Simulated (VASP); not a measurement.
# MnIr (P4/mmm) in VASP: a series of runs

MnIr is run at these levels: PBEsol; tasks: single point.

Program: VASP 6.6.1. These are calculated values, not measurements. Logs are shortened: lines on timing, memory, paths and dates and some standing lists are left out, and cuts for length are marked.

## 1. The cell of the first run

Symmetry: P4/mmm, No. 123, tetragonal system. The conventional cell has a = 2.726 Å, b = 2.726 Å, c = 3.643 Å, α = 90.00°, β = 90.00°, γ = 90.00°. Mn (site symmetry 4/mmm) has 8 Ir at 2.65 Å and 4 Mn at 2.73 Å within 3.5 Å. Within 3.5 Å of Ir (site symmetry 4/mmm) lie 8 Mn at 2.65 Å and 4 Ir at 2.73 Å.

## 2. Single point, PBEsol

The input, INCAR:

```
SYSTEM = MnIr
PREC     = Accurate       ! precision mode
ENCUT    = 520            ! plane-wave cutoff, eV
EDIFF    = 1E-6           ! SCF threshold, eV
ISMEAR   = -1             ! smearing method
SIGMA    = 0.03           ! smearing width, eV
LREAL    = .FALSE.        ! projectors in reciprocal space
LASPH    = .TRUE.         ! aspherical terms in the spheres
NELM     = 100            ! most SCF steps
ALGO     = Normal         ! electronic algorithm
ISIF     = 2              ! what is computed and relaxed
LWAVE    = .FALSE.        ! write WAVECAR
LCHARG   = .TRUE.         ! write CHGCAR
GGA      = PS             ! functional
LELF     = .TRUE.         ! ELF
LVHAR    = .TRUE.       
NBANDS   = 18             ! bands
```

The input, KPOINTS:

```
Automatic mesh
0
G
  14 14 11
  0 0 0
```

The input, POSCAR:

```
MnIr
1.0
    2.7258966415      0.0000000000      0.0000000000
    0.0000000000      2.7258966415      0.0000000000
    0.0000000000      0.0000000000      3.6430000000
Mn Ir
1 1
Direct
    0.5000000000      0.5000000000      0.5000000000
    0.0000000000      0.0000000000      0.0000000000
```

Potentials or basis: VASP PAW PBE potentials, release 64 (Mn_pv, Ir).

The run is started by

```sh
$ cat potpaw_PBE.64/Mn_pv/POTCAR potpaw_PBE.64/Ir/POTCAR > POTCAR
$ mpirun -np 1 vasp_std > vasp.out
```

OUTCAR:

```text
SYSTEM = MnIr
   PREC = Accurate
   ENCUT = 520
   EDIFF = 1E-6
   ISMEAR = -1
   LREAL = .FALSE.
   LASPH = .TRUE.
   NELM = 100
   ISIF = 2
   GGA = PS

 ion  position               nearest neighbor table
   1  0.500  0.500  0.500-   2 2.65   2 2.65   2 2.65   2 2.65   2 2.65   2 2.65   2 2.65   2 2.65

   2  0.000  0.000  0.000-   1 2.65   1 2.65   1 2.65   1 2.65   1 2.65   1 2.65   1 2.65   1 2.65

  LATTYP: Found a simple tetragonal cell.
 ALAT       =     2.7258966415
 C/A-ratio  =     1.3364409877

  Lattice vectors:

 A1 = (   2.7258966415,   0.0000000000,   0.0000000000)
 A2 = (   0.0000000000,   2.7258966415,   0.0000000000)
 A3 = (   0.0000000000,   0.0000000000,   3.6430000000)

Analysis of symmetry for initial positions (statically):
=====================================================================
 Subroutine PRICEL returns:
 Original cell was already a primitive cell.

 Routine SETGRP: Setting up the symmetry group for a
 simple tetragonal supercell.

 Subroutine GETGRP returns: Found 16 space group operations
 (whereof 16 operations were pure point group operations)
 out of a pool of 16 trial point group operations.

The static configuration has the point symmetry D_4h.

Analysis of symmetry for dynamics (positions and initial velocities):
=====================================================================
 Subroutine PRICEL returns:
 Original cell was already a primitive cell.

 Routine SETGRP: Setting up the symmetry group for a
 simple tetragonal supercell.

 Subroutine GETGRP returns: Found 16 space group operations
 (whereof 16 operations were pure point group operations)
 out of a pool of 16 trial point group operations.

The dynamic configuration has the point symmetry D_4h.

 Subroutine INISYM returns: Found 16 space group operations
 (whereof 16 operations are pure point group operations),
 and found     1 'primitive' translations

----------------------------------------------------------------------------------------

                                     Primitive cell

  volume of cell :      27.0694

  direct lattice vectors                    reciprocal lattice vectors
     2.725896641  0.000000000  0.000000000     0.366851767  0.000000000  0.000000000
     0.000000000  2.725896641  0.000000000     0.000000000  0.366851767  0.000000000
     0.000000000  0.000000000  3.643000000     0.000000000  0.000000000  0.274499039

  length of vectors
     2.725896641  2.725896641  3.643000000     0.366851767  0.366851767  0.274499039

  position of ions in fractional coordinates (direct lattice)
     0.500000000  0.500000000  0.500000000
     0.000000000  0.000000000  0.000000000

  ion indices of the primitive-cell ions
   primitive index   ion index
                 1           1
                 2           2

----------------------------------------------------------------------------------------

 KPOINTS: Automatic mesh

Automatic generation of k-mesh.
 Grid dimensions read from file:
 generate k-points for:   14   14   11

 Generating k-lattice:

  Cartesian coordinates                     Fractional coordinates (reciprocal lattice)
     0.026203698  0.000000000  0.000000000     0.071428571  0.000000000  0.000000000
     0.000000000  0.026203698  0.000000000     0.000000000  0.071428571  0.000000000
     0.000000000  0.000000000  0.024954458     0.000000000  0.000000000  0.090909091

  Length of vectors
     0.026203698  0.026203698  0.024954458

  Shift w.r.t. Gamma in fractional coordinates (k-lattice)
     0.000000000  0.000000000  0.000000000

 Subroutine IBZKPT returns following result:
 ===========================================

 Found    216 irreducible k-points:

 Following reciprocal coordinates:
            Coordinates               Weight
  0.000000  0.000000  0.000000      1.000000
  0.071429  0.000000  0.000000      4.000000
  0.142857  0.000000  0.000000      4.000000
  0.214286  0.000000  0.000000      4.000000
  0.285714  0.000000  0.000000      4.000000
  0.357143  0.000000  0.000000      4.000000
[... 49 lines left out ...]
      6       3.2878      2.00000
[... 10 lines left out ...]
     17      21.2172      0.00000
     18      21.4040      0.00000

 k-point     3 :       0.1429    0.0000    0.0000
  band No.  band energies     occupation
      1     -39.0191      2.00000
      2     -38.8977      2.00000
      3     -38.8650      2.00000
      4       0.1319      2.00000
      5       3.3482      2.00000
      6       3.6250      2.00000
[... 10 lines left out ...]
     17      21.1374      0.00000
     18      22.2054      0.00000

 k-point     4 :       0.2143    0.0000    0.0000
  band No.  band energies     occupation
      1     -39.0169      2.00000
      2     -38.9299      2.00000
      3     -38.8626      2.00000
      4       0.7447      2.00000
      5       3.6132      2.00000
      6       4.1511      2.00000
[... 10 lines left out ...]
     17      20.9938      0.00000
     18      23.3893      0.00000

 k-point     5 :       0.2857    0.0000    0.0000
  band No.  band energies     occupation
      1     -39.0144      2.00000
      2     -38.9656      2.00000
      3     -38.8598      2.00000
      4       1.4895      2.00000
      5       3.9543      2.00000
      6       4.7494      2.00000
[... 10 lines left out ...]
     17      20.8515      0.00000
     18      24.8273      0.00000

 k-point     6 :       0.3571    0.0000    0.0000
  band No.  band energies     occupation
      1     -39.0122      2.00000
      2     -38.9975      2.00000
      3     -38.8573      2.00000
      4       2.2503      2.00000
      5       4.3461      2.00000
      6       5.1319      2.00000
[... 307 lines left out ...]
 k-point    21 :       0.5000    0.1429    0.0000
  band No.  band energies     occupation
      1     -39.0235      2.00000
      2     -39.0069      2.00000
      3     -38.8838      2.00000
      4       3.6858      2.00000
      5       4.5870      2.00000
      6       4.5889      2.00000
[... 10 lines left out ...]
     17      21.6143      0.00000
     18      22.4488      0.00000

 k-point    22 :       0.2143    0.2143    0.0000
  band No.  band energies     occupation
      1     -39.0117      2.00000
      2     -38.9260      2.00000
      3     -38.9217      2.00000
      4       1.8113      2.00000
      5       4.2433      2.00000
      6       4.7896      2.00000
[... 10 lines left out ...]
     17      18.9315      0.00000
     18      21.4096      0.00000

 k-point    23 :       0.2857    0.2143    0.0000
  band No.  band energies     occupation
      1     -39.0087      2.00000
      2     -38.9589      2.00000
      3     -38.9203      2.00000
      4       2.4371      2.00000
      5       4.3840      2.00000
      6       5.0826      2.00000
[... 10 lines left out ...]
     17      19.4422      0.00000
     18      21.5038      0.00000

 k-point    24 :       0.3571    0.2143    0.0000
  band No.  band energies     occupation
      1     -39.0060      2.00000
      2     -38.9901      2.00000
      3     -38.9172      2.00000
      4       3.0370      2.00000
      5       4.3955      2.00000
      6       4.7306      2.00000
[... 10 lines left out ...]
     17      20.0899      0.00000
     18      21.7679      0.00000

 [... further k-points ...]
[... 5 lines left out ...]
  --------------------------------------------------------------------------------------
  -------------------------------------------------------------------------------------
  Total       -4.9896387     -4.9896387     -3.5132751      0.0000000     -0.0000000      0.0000000
  in kB     -295.3260395   -295.3260395   -207.9432394      0.0000000     -0.0000000      0.0000000
  external PRESSURE =    -266.1984395 kB  Pullay stress =       0.0000000 kB

 VOLUME and BASIS-vectors are now :
 -----------------------------------------------------------------------------
  energy-cutoff  :      520.00
  volume of cell :       27.07
      direct lattice vectors                 reciprocal lattice vectors
     2.725896641  0.000000000  0.000000000     0.366851767  0.000000000  0.000000000
     0.000000000  2.725896641  0.000000000     0.000000000  0.366851767  0.000000000
     0.000000000  0.000000000  3.643000000     0.000000000  0.000000000  0.274499039

 POSITION                                       TOTAL-FORCE (eV/Angst)
 -----------------------------------------------------------------------------------
      1.36295      1.36295      1.82150         0.000000      0.000000      0.000000
      0.00000      0.00000      0.00000         0.000000      0.000000      0.000000
 -----------------------------------------------------------------------------------
    total drift:                               -0.000000      0.000000      0.000000

  FREE ENERGIE OF THE ION-ELECTRON SYSTEM (eV)
  ---------------------------------------------------
  free  energy   TOTEN  =       -19.5476140321 eV

  energy  without entropy=      -19.5364405412  energy(sigma->0) =      -19.54202729
```

Run time: 66 s. Hardware: 1 thread of Intel Xeon Platinum 8488C (Sapphire Rapids), shared host; peak memory 0.22 GiB.

What came out:

| Quantity | Value |
| --- | --- |
| Free energy | -19.5476 eV |
| Pressure | -26.6 GPa |
| Band gap on the k mesh | zero (band 11 reaches 10.67 eV, above the bottom of band 12 at 8.49 eV) |

Levels at points of the mesh, in eV from the Fermi level:
```csv
k point,band 8,band 9,band 10,band 11,band 12,band 13,band 14,band 15
"(0.00, 0.00, 0.00)",-2.32,-1.28,-0.49,0.19,1.20,1.58,1.58,3.22
"(0.50, 0.00, 0.00)",-1.96,-1.83,-1.75,-0.71,-0.48,-0.07,2.17,3.24
"(0.50, 0.50, 0.00)",1.02,1.13,1.30,1.69,1.69,1.82,2.02,2.02
```

Caveat: the PAW data sets were made with another functional, which shifts forces and pressure a little; spin-orbit coupling is left out, which moves the levels of the heavy elements. Spin polarisation is off, so any magnetic state and its effect on volume and gap are missing.

## 3. Single point, PBEsol (volume scaled by 1.05)

The input, INCAR:

```
PREC = Accurate
ENCUT = 520
EDIFF = 1E-6
ISMEAR = -1
SIGMA = 0.03
LREAL = False
LASPH = True
NELM = 100
ALGO = Normal
ISIF = 2
LWAVE = False
LCHARG = True
GGA = PS
LELF = True
LVHAR = True
NBANDS = 18
```

The input, KPOINTS:

```
regular mesh
0
Gamma
  14 14 11
```

The input, POSCAR:

```
MnIr
1.0
    2.7705914155      0.0000000000      0.0000000000
    0.0000000000      2.7705914155      0.0000000000
    0.0000000000      0.0000000000      3.7027319279
Mn Ir
1 1
Direct
    0.5000000000      0.5000000000      0.5000000000
    0.0000000000      0.0000000000      0.0000000000
```

Potentials or basis: VASP PAW PBE potentials, release 64 (Mn_pv, Ir).

The run is started by

```sh
$ cat potpaw_PBE.64/Mn_pv/POTCAR potpaw_PBE.64/Ir/POTCAR > POTCAR
$ mpirun -np 1 vasp_std > vasp.out
```

It took 63 s on 1 thread of Intel Xeon Platinum 8488C (Sapphire Rapids), shared host; peak memory 0.24 GiB.

It converged, with:

```yaml
Free_energy: -19.2835 eV
Pressure: -35.8 GPa
Band_gap_on_the_k_mesh: zero (band 11 reaches 9.84 eV, above the bottom of band 12 at 7.84 eV)
```

Stress tensor (GPa, compression positive):
```
-38.55   0.00   0.00
  0.00 -38.55   0.00
  0.00   0.00 -30.25
```

Levels at points of the mesh, in eV from the Fermi level:
```csv
k point,band 7,band 8,band 9,band 10,band 11,band 12,band 13,band 14,band 15,band 16
"(0.00, 0.00, 0.00)",-2.17,-2.17,-1.19,-0.47,0.17,1.09,1.45,1.45,3.13,11.41
"(0.50, 0.00, 0.00)",-3.39,-1.83,-1.70,-1.60,-0.69,-0.44,-0.05,2.02,2.98,11.59
"(0.50, 0.50, 0.00)",-4.74,0.94,1.05,1.19,1.56,1.56,1.65,1.97,1.97,8.45
```

Caveat: the PAW data sets were made with another functional, which shifts forces and pressure a little; spin-orbit coupling is left out, which moves the levels of the heavy elements.

## 4. Single point, PBEsol (volume scaled by 1.1)

The input, INCAR:

```
ALGO     = Normal         # electronic algorithm
EDIFF    = 1E-6           # SCF threshold, eV
ENCUT    = 520            # plane-wave cutoff, eV
GGA      = PS             # functional
ISIF     = 2              # what is computed and relaxed
ISMEAR   = -1             # smearing method
LASPH    = T              # aspherical terms in the spheres
LCHARG   = F              # write CHGCAR
LREAL    = F              # projectors in reciprocal space
LWAVE    = F              # write WAVECAR
NBANDS   = 18             # bands
NELM     = 80             # most SCF steps
PREC     = Accurate       # precision mode
SIGMA    = 0.03           # smearing width, eV
```

The input, KPOINTS:

```
k-points
0
Gamma
  14 14 11
```

The input, POSCAR:

```
MnIr
1.0
    2.8138888998      0.0000000000      0.0000000000
    0.0000000000      2.8138888998      0.0000000000
    0.0000000000      0.0000000000      3.7605964606
Mn Ir
1 1
Direct
    0.5000000000      0.5000000000      0.5000000000
    0.0000000000      0.0000000000      0.0000000000
```

The run is started by

```sh
$ cat potpaw_PBE.64/Mn_pv/POTCAR potpaw_PBE.64/Ir/POTCAR > POTCAR
$ mpirun -np 1 vasp_std > vasp.out
```

Run time: 74 s. Hardware: 1 thread of Intel Xeon Platinum 8488C (Sapphire Rapids), shared host; peak memory 0.24 GiB.

It converged, with:

| Property | Result |
| --- | --- |
| Free energy | -18.9549 eV |
| Pressure | -42.2 GPa |
| Band gap on the k mesh | zero (band 11 reaches 9.09 eV, above the bottom of band 12 at 7.25 eV) |

Stress tensor (GPa, compression positive):
```
-44.82   0.00   0.00
  0.00 -44.82   0.00
  0.00   0.00 -37.03
```

Levels at points of the mesh, in eV from the Fermi level:
| k point | band 7 | band 8 | band 9 | band 10 | band 11 | band 12 | band 13 | band 14 | band 15 | band 16 |
| --- | --- | --- | --- | --- | --- | --- | --- | --- | --- | --- |
| (0.00, 0.00, 0.00) | -2.03 | -2.03 | -1.11 | -0.45 | 0.15 | 1.00 | 1.33 | 1.33 | 3.05 | 10.82 |
| (0.50, 0.00, 0.00) | -3.23 | -1.71 | -1.58 | -1.47 | -0.66 | -0.40 | -0.05 | 1.89 | 2.76 | 11.23 |
| (0.50, 0.50, 0.00) | -4.44 | 0.87 | 0.97 | 1.09 | 1.44 | 1.44 | 1.50 | 1.94 | 1.94 | 7.95 |

Caveat: the PAW data sets were made with another functional, which shifts forces and pressure a little; spin-orbit coupling is left out, which moves the levels of the heavy elements.

## 5. Single point, PBEsol (volume scaled by 1.18)

Edit INCAR of step 4 so:

```diff
@@ -11,3 +11,3 @@
 NBANDS   = 18             # bands
-NELM     = 80             # most SCF steps
+NELM     = 60             # most SCF steps
 PREC     = Accurate       # precision mode
```

KPOINTS is that of step 4.

The input, POSCAR:

```
MnIr
1.0
    2.8805144200      0.0000000000      0.0000000000
    0.0000000000      2.8805144200      0.0000000000
    0.0000000000      0.0000000000      3.8496375366
Mn Ir
1 1
Direct
    0.5000000000      0.5000000000      0.5000000000
    0.0000000000      0.0000000000      0.0000000000
```

The run is started by

```sh
$ cat potpaw_PBE.64/Mn_pv/POTCAR potpaw_PBE.64/Ir/POTCAR > POTCAR
$ mpirun -np 1 vasp_std > vasp.out
```

Run time: 82 s. Hardware: 1 thread of Intel Xeon Platinum 8488C (Sapphire Rapids), shared host; peak memory 0.25 GiB.

The run converged. Its results:

- Free energy: -18.3416 eV
- Pressure: -48.1 GPa
- Band gap on the k mesh: zero (band 11 reaches 8.04 eV, above the bottom of band 12 at 6.41 eV)

Stress tensor (GPa, compression positive):
```
-50.36   0.00   0.00
  0.00 -50.36   0.00
  0.00   0.00 -43.46
```

Levels at points of the mesh, in eV from the Fermi level:
```csv
k point,band 9,band 10,band 11,band 12,band 13,band 14
"(0.00, 0.00, 0.00)",-0.99,-0.43,0.12,0.88,1.18,1.18
"(0.50, 0.00, 0.00)",-1.42,-1.30,-0.62,-0.36,-0.04,1.71
"(0.50, 0.50, 0.00)",0.87,0.95,1.27,1.27,1.30,1.91
```

Caveat: the PAW data sets were made with another functional, which shifts forces and pressure a little; spin-orbit coupling is left out, which moves the levels of the heavy elements. Spin polarisation is off, so any magnetic state and its effect on volume and gap are missing.

## 6. Single point, PBEsol, collinear spin, ferromagnetic start (volume scaled by 0.72)

The input, INCAR:

```
PREC = Accurate ; ENCUT = 520
EDIFF = 1E-6 ; ISMEAR = -1
SIGMA = 0.03 ; LREAL = False
LASPH = True ; NELM = 150
ALGO = Normal ; ISIF = 2
LWAVE = False ; LCHARG = False
ISPIN = 2 ; MAGMOM = 4 0
LORBIT = 11 ; LMAXMIX = 4
GGA = PS ; NBANDS = 22
```

The input, KPOINTS:

```
regular mesh
0
Gamma
  14 14 11
```

The input, POSCAR:

```
MnIr
1.0
    2.4431692296      0.0000000000      0.0000000000
    0.0000000000      2.4431692296      0.0000000000
    0.0000000000      0.0000000000      3.2651514983
Mn Ir
1 1
Direct
    0.5000000000      0.5000000000      0.5000000000
    0.0000000000      0.0000000000      0.0000000000
```

Potentials or basis: VASP PAW PBE potentials, release 64 (Mn_pv, Ir).

The run is started by

```sh
$ cat potpaw_PBE.64/Mn_pv/POTCAR potpaw_PBE.64/Ir/POTCAR > POTCAR
$ mpirun -np 1 vasp_std > vasp.out
```

It took 2.9 min on 1 thread of Intel Xeon Platinum 8488C (Sapphire Rapids), shared host; peak memory 0.25 GiB.

It converged, with:

| Quantity | Value |
| --- | --- |
| Free energy | -17.9625 eV |
| Pressure | 141.0 GPa |
| Band gap on the k mesh | zero (filled and empty bands overlap) |
| Net moment | 0.00 μB per cell |

Stress tensor (GPa, compression positive):
```
138.41   0.00   0.00
  0.00 138.41   0.00
  0.00   0.00 146.14
```

Levels at points of the mesh, in eV from the Fermi level:
Spin up:
| k point | band 7 | band 8 | band 9 | band 10 | band 11 | band 12 | band 13 | band 14 | band 15 | band 16 |
| --- | --- | --- | --- | --- | --- | --- | --- | --- | --- | --- |
| (0.00, 0.00, 0.00) | -3.62 | -3.62 | -2.15 | -0.63 | 0.40 | 2.16 | 2.79 | 2.79 | 4.39 | 14.83 |
| (0.50, 0.00, 0.00) | -4.60 | -3.15 | -3.07 | -2.92 | -0.90 | -0.89 | -0.22 | 3.58 | 5.61 | 14.54 |
| (0.50, 0.50, 0.00) | -7.95 | 1.75 | 1.89 | 2.39 | 2.87 | 2.87 | 2.95 | 2.95 | 3.43 | 13.68 |
Spin down:
```csv
k point,band 7,band 8,band 9,band 10,band 11,band 12,band 13,band 14,band 15,band 16
"(0.00, 0.00, 0.00)",-3.62,-3.62,-2.15,-0.63,0.40,2.16,2.79,2.79,4.39,14.83
"(0.50, 0.00, 0.00)",-4.60,-3.15,-3.07,-2.92,-0.90,-0.89,-0.22,3.58,5.61,14.54
"(0.50, 0.50, 0.00)",-7.95,1.76,1.89,2.39,2.87,2.87,2.95,2.95,3.43,13.68
```

Caveat: the starting moments collapsed, and a magnetic state may lie lower; the PAW data sets were made with another functional, which shifts forces and pressure a little; spin-orbit coupling is left out, which moves the levels of the heavy elements.

## 7. Overview

```csv
cell,gap on the mesh (eV),pressure (GPa)
"a = 2.726, b = 2.726, c = 3.643 Å, 2 atoms",none,-26.6
"a = 2.771, b = 2.771, c = 3.703 Å, 2 atoms",none,-35.8
"a = 2.814, b = 2.814, c = 3.761 Å, 2 atoms",none,-42.2
"a = 2.881, b = 2.881, c = 3.850 Å, 2 atoms",none,-48.1
```

Alike in all rows: task single point; level PBEsol; potentials or basis VASP PAW PBE potentials, release 64 (Mn_pv, Ir); no spin polarisation; k mesh 14 × 14 × 11; cutoff (eV) 520; smearing fermi-dirac 0.03 eV.

Caveats: the PAW data sets were made with another functional, which shifts forces and pressure a little; spin-orbit coupling is left out, which moves the levels of the heavy elements.

Total energies depend on the potentials used, so only differences within one code and one set of settings carry meaning.
